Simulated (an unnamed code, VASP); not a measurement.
# Cs3AlTe3 (P2_1/c): VASP beside the unnamed code

Wanted: the spread between two codes on one cell, functional and k mesh. Of the first pair: The structure shown is the start of the unnamed-code relaxation below; VASP solves that cell, so the two are compared at the walk's first step.

Method: plane waves, with VASP 6.6.1 beside it; PBEsol, in the unnamed code.

## 1. Set-up

Symmetry: P2_1/c, No. 14, monoclinic system. The conventional cell has a = 9.210 Å, b = 14.616 Å, c = 12.052 Å, α = 90.00°, β = 126.49°, γ = 90.00°. Nearest to Cs lie 6 Te at 3.81 to 4.40 Å and 1 Al at 4.45 Å and 1 Cs at 4.45 Å. Cs has 7 Te at 3.77 to 4.44 Å and 1 Al at 3.95 Å and 1 Cs at 4.45 Å nearest. Nearest to Cs lie 6 Te at 3.71 to 4.52 Å and 2 Al at 4.23 to 4.25 Å and 3 Cs at 4.43 to 4.52 Å. Al has 4 Te at 2.60 to 2.71 Å nearest. Nearest to Te lie 2 Al at 2.67 to 2.71 Å and 5 Cs at 3.77 to 4.52 Å. Te has 1 Al at 2.62 Å and 7 Cs at 3.71 to 4.40 Å nearest. Farther neighbours and most contacts between anions are not listed.

## 2. The unnamed code: relaxation, PBEsol

The unnamed code runs on its default PAW (the set named soft_2) files.

The two programs are compared at the cell with which this relaxation starts, whose forces are those of its first step.

input.yaml

```yaml
crystal:
  lattice:
    - [9.2102931, 0.0, 0.0]
    - [0.0, 14.6156287, 0.0]
    - [-7.1669543, 0.0, 9.6892489]
  atoms:
    - { symbol: Cs, position: [0.35281355, 0.58059982, 0.11199124] }
    - { symbol: Cs, position: [0.64718645, 0.08059982, 0.38800876] }
    - { symbol: Cs, position: [0.64718645, 0.41940018, 0.88800876] }
    - { symbol: Cs, position: [0.35281355, 0.91940018, 0.61199124] }
    - { symbol: Cs, position: [0.12512211, 0.3104232, 0.91175882] }
    - { symbol: Cs, position: [0.87487789, 0.8104232, 0.58824118] }
    - { symbol: Cs, position: [0.87487789, 0.6895768, 0.08824118] }
    - { symbol: Cs, position: [0.12512211, 0.1895768, 0.41175882] }
    - { symbol: Cs, position: [0.37583551, 0.87528641, 0.01471619] }
    - { symbol: Cs, position: [0.62416449, 0.37528641, 0.48528381] }
    - { symbol: Cs, position: [0.62416449, 0.12471359, 0.98528381] }
    - { symbol: Cs, position: [0.37583551, 0.62471359, 0.51471619] }
    - { symbol: Al, position: [0.06719649, 0.55894134, 0.65866147] }
    - { symbol: Al, position: [0.93280351, 0.05894134, 0.84133853] }
    - { symbol: Al, position: [0.93280351, 0.44105866, 0.34133853] }
    - { symbol: Al, position: [0.06719649, 0.94105866, 0.15866147] }
    - { symbol: Te, position: [0.14145618, 0.10687332, 0.11105167] }
    - { symbol: Te, position: [0.85854382, 0.60687332, 0.38894833] }
    - { symbol: Te, position: [0.85854382, 0.89312668, 0.88894833] }
    - { symbol: Te, position: [0.14145618, 0.39312668, 0.61105167] }
    - { symbol: Te, position: [0.35039436, 0.83468279, 0.30622246] }
    - { symbol: Te, position: [0.64960564, 0.33468279, 0.19377754] }
    - { symbol: Te, position: [0.64960564, 0.16531721, 0.69377754] }
    - { symbol: Te, position: [0.35039436, 0.66531721, 0.80622246] }
    - { symbol: Te, position: [0.11356802, 0.05780626, 0.7383325] }
    - { symbol: Te, position: [0.88643198, 0.55780626, 0.7616675] }
    - { symbol: Te, position: [0.88643198, 0.94219374, 0.2616675] }
    - { symbol: Te, position: [0.11356802, 0.44219374, 0.2383325] }
basis:
  ecutwfc: 420
  xc_grid: 2
hamiltonian:
  xc: pbesol
kpoints:
  mp_grid: { grid: [4, 2, 3] }
scf:
  occupations: { method: fermi_dirac, width: 0.01 }
  max_iter: 150
output:
  forces: true
  stress: true
relax:
  f_tol: 0.01
  max_steps: 60
  cell: {}
checkpoint:
  write: "../pbesol.run"
  compress: false
  write_wavefunctions: false
  write_every: 100000
```

On the command line:

```console
$ dft run input.yaml --threads 4 --pin off --max-ram 6594MiB --backend cpu --events-out ev --progress --plain --runs-dir out
```

Numbers of over 12 decimals in the logs are rounded to 6 here.

Log:

```text
Engine: dft, x86_64-unknown-linux-gnu
Pseudopotentials: kind: paw
Pseudopotential: Cs, paw, valence charge 9, recommended cutoff 420 eV (normal), Cs.paw
Pseudopotential: Al, paw, valence charge 3, recommended cutoff 420 eV (normal), Al.paw
Pseudopotential: Te, paw, valence charge 16, recommended cutoff 420 eV (normal), Te.paw
Functional definition: PBEsol
  exchange = pbesol_x
  correlation = pbesol_c
Crystal: 28 atoms, lattice volume = 1304.311 Å³
Basis set: ecut = 420 eV, 25523 PW (Γ), exchange–correlation on 128×200×162 points (8 copies of the dense FFT grid, shifted against one another)
Bands: 188, of which v1, the nominal top of the filled ones, is band 156 counted from 1 (155 counted from 0)
Symmetry: 4 space group operations
Space group: P21/c (ITA 14), of the structure as read, at distance tolerance 1.1e-4 Å
k-points: 14 of 24
Non-local potential: Cs, projectors of the file, l = 0: 3, l = 1: 2, l = 2: 2, l = 3: 2
Non-local potential: Al, projectors of the file, l = 0: 2, l = 1: 2, l = 2: 1
Non-local potential: Te, projectors of the file, l = 0: 2, l = 1: 2, l = 2: 2, l = 3: 2
PAW form: soft (Blöchl's): semilocal exchange-correlation on the pseudo side does not see the compensation charge
PAW frozen core: Cs, regenerated for the run's functional, and the local potential with it (the file was generated under x = pbe(κ = 0.804, μ = 0.219515), c = pbe(β = 0.066725))
PAW frozen core: Al, regenerated for the run's functional, and the local potential with it (the file was generated under x = pbe(κ = 0.804, μ = 0.219515), c = pbe(β = 0.066725))
PAW frozen core: Te, regenerated for the run's functional, and the local potential with it (the file was generated under x = pbe(κ = 0.804, μ = 0.219515), c = pbe(β = 0.066725))
PAW one-centre angular grid: Cs, 194 points (default); XC on 64 Gauss nodes
PAW one-centre angular grid: Al, 110 points (default); XC on 64 Gauss nodes
PAW one-centre angular grid: Te, 590 points (default); XC on 64 Gauss nodes
Initial density: superposition of atomic densities (neutral atoms: chi_scale 0, normalization atom), corrected by the library's trained network
Initial wavefunctions: pseudopotential atomic-orbital guess
Functional: x = pbesol(κ = 0.804, μ = 0.123457), c = pbesol(β = 0.046)
SCF iter   1: F=—  HF=-151972.674659 eV  |F-HF|=—  |Δ(HF+E_count)|=         —  Δρ=1.39e-3  dr2=2.82e-2  ethr=1.77e-3  ⟨swp⟩=8.1  Hψ=10898  notcnv=0  defer=190
preconditioner: auto → Resta (q_TF=auto, 2.150 Å⁻¹)  ε∞=3.1  [insulator: Δε(μ)=2.136 eV  Ē_g=9.241 eV  σ=0.010 eV  W_gap=1.00  n_scr=220 (ndim 8)  ℏωp=13.3 eV  f_vac=0.086  D(μ)=0.00/eV (n_scr^D=0)  ε∞_Penn≈3.1]
SCF iter   2: F=—  HF=-151972.661656 eV  |F-HF|=—  |Δ(HF+E_count)|=   1.30e-2  Δρ=8.27e-4  dr2=7.53e-3  ethr=9.03e-6  ⟨swp⟩=3.4  Hψ=5002  notcnv=0  defer=375
SCF iter   3: F=—  HF=-151972.665182 eV  |F-HF|=—  |Δ(HF+E_count)|=   3.53e-3  Δρ=2.34e-4  dr2=1.84e-3  ethr=2.41e-6  ⟨swp⟩=2.1  Hψ=4515  notcnv=0  defer=375
SCF iter   4: F=—  HF=-151972.665122 eV  |F-HF|=—  |Δ(HF+E_count)|=   6.03e-5  Δρ=8.80e-5  dr2=1.91e-4  ethr=5.90e-7  ⟨swp⟩=3.0  Hψ=4426  notcnv=0  defer=375
SCF iter   5: F=—  HF=-151972.665288 eV  |F-HF|=—  |Δ(HF+E_count)|=   1.66e-4  Δρ=2.38e-5  dr2=1.32e-5  ethr=6.13e-8  ⟨swp⟩=2.0  Hψ=4441  notcnv=0  defer=375
SCF iter   6: F=—  HF=-151972.665317 eV  |F-HF|=—  |Δ(HF+E_count)|=   2.87e-5  Δρ=9.96e-6  dr2=2.22e-6  ethr=4.23e-9  ⟨swp⟩=2.0  Hψ=4441  notcnv=0  defer=375
SCF iter   7: F=—  HF=-151972.665319 eV  |F-HF|=—  |Δ(HF+E_count)|=   2.25e-6  Δρ=3.20e-6  dr2=2.40e-7  ethr=7.13e-10  ⟨swp⟩=2.0  Hψ=4161  notcnv=0  defer=375
SCF iter   8: F=-151972.665319 eV  HF=-151972.665319 eV  |F-HF|=1.17e-8  |Δ(HF+E_count)|=   4.42e-7  Δρ=7.56e-7  dr2=1.33e-8  ethr=3.21e-11  ⟨swp⟩=5.0  Hψ=8583  notcnv=0
SCF 1 converged in 8 iterations: F = -151972.665319 eV  dr2 = 1.33e-8
  greatest PAW one-centre occupation: 0.998 electrons in one spin orbital (limit 2), on the Te atom at site 19 (counted from 0), in its partial waves of l = 2
relax step   1: F+E_penalty+E_count = -151972.66531940 eV  Δ(F+E_penalty+E_count) = +0.000e0 eV  max|allowed force component| = 6.355e-2 eV/Å  Δτ_max = 0.0000 Å  P = -0.687 GPa  Ω = 1304.311 Å³  (8 SCF iters, dr2 threshold 1.00e-7 eV, accepted)
[...]
relax step   8: F+E_penalty+E_count = -151972.84324359 eV  Δ(F+E_penalty+E_count) = -2.822e-4 eV  max|allowed force component| = 3.359e-3 eV/Å  Δτ_max = 0.0162 Å  P = +0.003 GPa  Ω = 1235.528 Å³  energy of the carried Pulay correction = +4.480e-3 eV  (8 SCF iters, accepted)
[...]
relax step   9: F+E_penalty+E_count = -151972.83911806 eV  Δ(F+E_penalty+E_count) = +4.126e-3 eV  max|allowed force component| = 3.360e-3 eV/Å  Δτ_max = 0.0000 Å  P = +0.002 GPa  Ω = 1235.528 Å³  stress off target by 9.81e-3 GPa  SCF on the basis re-selected at this cell (its energy is not comparable with the rows above)  (5 SCF iters)
basis re-selected at this cell: Δ(F+E_penalty+E_count) = +4.126e-3 eV, ΔP = -0.002 GPa vs the last step (what re-selecting the basis moved, of the pressure what is left beyond the Pulay correction that the steps carried, after the strain that the cell walked since its last selection, with what the two solves' SCF thresholds leave and, on support functions, any second-order correction that the steps lacked; it is no measure of the basis error at this ecutwfc). The dense FFT grid was sized anew with the basis: this SCF ran on 64×96×80 points, the steps before it on 64×100×81, so part of this shift can come from that change (see relax.cell in the input reference). [rest of the remark cut]
SCF converged after 5 iterations
Free energy (F): -151972.839118 eV
Harris-Foulkes:  -151972.839118 eV  (|F-HF|=2.91e-11)
Internal energy: -151972.839118 eV  (E = F + TS)
E sigma→0 (E₀):  -151972.839118 eV
Fermi energy:    5.784610 eV
--- Per-component energies (eV) ---
  E_band       = -4165.241487
  E_kinetic    = 3981.992073
  E_local      = -24066.233182  (includes V_loc(G=0)·N_el)
  E_nonlocal   = -3273.910954
  E_hartree    = 13467.374511
  E_xc         = -3718.076944
  E_vxc        = -2891.159893  (∫ρ·V_xc dr)
  E_paw        = -116644.355978  (= ΣΔE_a)
  E_vpaw       = -4850.676660  (= ΣTr[D̂ρ^β])
  E_aug_tail   = -0.002250  (compensation charges beyond the density's cutoff)
  E_ewald      = -21725.930653
  E_core_change = 6.304259  (= ΣΔE_core)
  E_smearing   = -0.000000  (= −TS)
  E_closure    = -0.000000  (closes the sum)
  Σ components = -151972.839118   (vs F -151972.839118, Δ=0.00e0)
--- Forces (eV/Å), atoms counted from 1 ---
  atom   1  Cs    -0.00086314     0.00015180     0.00025421
  atom   2  Cs     0.00086314     0.00015180    -0.00025421
  atom   3  Cs     0.00086314    -0.00015180    -0.00025421
  atom   4  Cs    -0.00086314    -0.00015180     0.00025421
  atom   5  Cs    -0.00105166    -0.00074497    -0.00129600
  atom   6  Cs     0.00105166    -0.00074497     0.00129600
  atom   7  Cs     0.00105166     0.00074497     0.00129600
  atom   8  Cs    -0.00105166     0.00074497    -0.00129600
  atom   9  Cs    -0.00114360    -0.00098614     0.00243323
  atom  10  Cs     0.00114360    -0.00098614    -0.00243323
  atom  11  Cs     0.00114360     0.00098614    -0.00243323
  atom  12  Cs    -0.00114360     0.00098614     0.00243323
  atom  13  Al    -0.00015606     0.00316070     0.00157914
  atom  14  Al     0.00015606     0.00316070    -0.00157914
  atom  15  Al     0.00015606    -0.00316070    -0.00157914
  atom  16  Al    -0.00015606    -0.00316070     0.00157914
  atom  17  Te     0.00053537     0.00241873    -0.00129152
  atom  18  Te    -0.00053537     0.00241873     0.00129152
  atom  19  Te    -0.00053537    -0.00241873     0.00129152
  atom  20  Te     0.00053537    -0.00241873    -0.00129152
  atom  21  Te    -0.00169276     0.00117497    -0.00323725
  atom  22  Te     0.00169276     0.00117497     0.00323725
  atom  23  Te     0.00169276    -0.00117497     0.00323725
  atom  24  Te    -0.00169276    -0.00117497    -0.00323725
  atom  25  Te    -0.00170607    -0.00335964     0.00173767
  atom  26  Te     0.00170607    -0.00335964    -0.00173767
  atom  27  Te     0.00170607     0.00335964    -0.00173767
  atom  28  Te    -0.00170607     0.00335964     0.00173767
  max |Σ_I F_I| component: 6.51e-19 eV/Å
--- Stress (GPa, compression-positive) ---
       -0.002814       0.000000      -0.004695
        0.000000       0.009814       0.000000
       -0.004695       0.000000      -0.002287
  P = ⅓ Tr σ = 0.0016 GPa (0.016 kbar)
--- Relaxed structure (8 steps of the walk, 8 accepted, 1 SCFs on fresh bases) ---
  F+E_penalty+E_count = -151972.83911806 eV   max|allowed force component| = 3.360e-3 eV/Å   (the final SCF, on the basis selected at the relaxed cell)
  cell:  # Å, volume = 1235.5279 Å³
    - [9.060276, 0, -0.043499]
    - [0, 14.266096, 0]
    - [-7.095980, 0, 9.592926]
  atoms:
    - { symbol: Cs, position: [0.353068, 0.577273, 0.111001] }
    - { symbol: Cs, position: [0.646932, 0.077273, 0.388999] }
    - { symbol: Cs, position: [0.646932, 0.422727, 0.888999] }
    - { symbol: Cs, position: [0.353068, 0.922727, 0.611001] }
    - { symbol: Cs, position: [0.121089, 0.308027, 0.903392] }
    - { symbol: Cs, position: [0.878911, 0.808027, 0.596608] }
    - { symbol: Cs, position: [0.878911, 0.691973, 0.096608] }
    - { symbol: Cs, position: [0.121089, 0.191973, 0.403392] }
    - { symbol: Cs, position: [0.374370, 0.875516, 0.017537] }
    - { symbol: Cs, position: [0.625630, 0.375516, 0.482463] }
    - { symbol: Cs, position: [0.625630, 0.124484, 0.982463] }
    - { symbol: Cs, position: [0.374370, 0.624484, 0.517537] }
    - { symbol: Al, position: [0.069260, 0.558308, 0.660449] }
    - { symbol: Al, position: [0.930740, 0.058308, 0.839551] }
    - { symbol: Al, position: [0.930740, 0.441692, 0.339551] }
    - { symbol: Al, position: [0.069260, 0.941692, 0.160449] }
    - { symbol: Te, position: [0.143260, 0.110309, 0.110772] }
    - { symbol: Te, position: [0.856740, 0.610309, 0.389228] }
    - { symbol: Te, position: [0.856740, 0.889691, 0.889228] }
    - { symbol: Te, position: [0.143260, 0.389691, 0.610772] }
    - { symbol: Te, position: [0.357669, 0.833545, 0.311542] }
    - { symbol: Te, position: [0.642331, 0.333545, 0.188458] }
    - { symbol: Te, position: [0.642331, 0.166455, 0.688458] }
    - { symbol: Te, position: [0.357669, 0.666455, 0.811542] }
    - { symbol: Te, position: [0.114783, 0.056401, 0.736568] }
    - { symbol: Te, position: [0.885217, 0.556401, 0.763432] }
    - { symbol: Te, position: [0.885217, 0.943599, 0.263432] }
    - { symbol: Te, position: [0.114783, 0.443599, 0.236568] }
```

Elapsed: 3.1 min, on 4 threads of AMD EPYC 9R45 (Zen 5), shared host; peak memory 5.5 GiB.

Reading the cycles: dr2 is the Hartree energy of the density residual (eV), the measure of convergence; HF is the Harris–Foulkes estimate of the energy, which meets the free energy F at convergence.

[end of part 1 of 3]

[Lines on the potential files, build, host, timing and source positions are cut from VASP's logs without a mark.]

[Logs are printed without paths, hosts, clocks, repeated set-up lines and the standing remarks that a program may print on its own settings, such as how far it seeks lower states.]

[Hosts, paths, dates, database ids (printed as entryN), source tags and the programs' standing remarks are cut or masked in the printed files.]

[VASP runs that did not converge can be left out without a line of their own.]
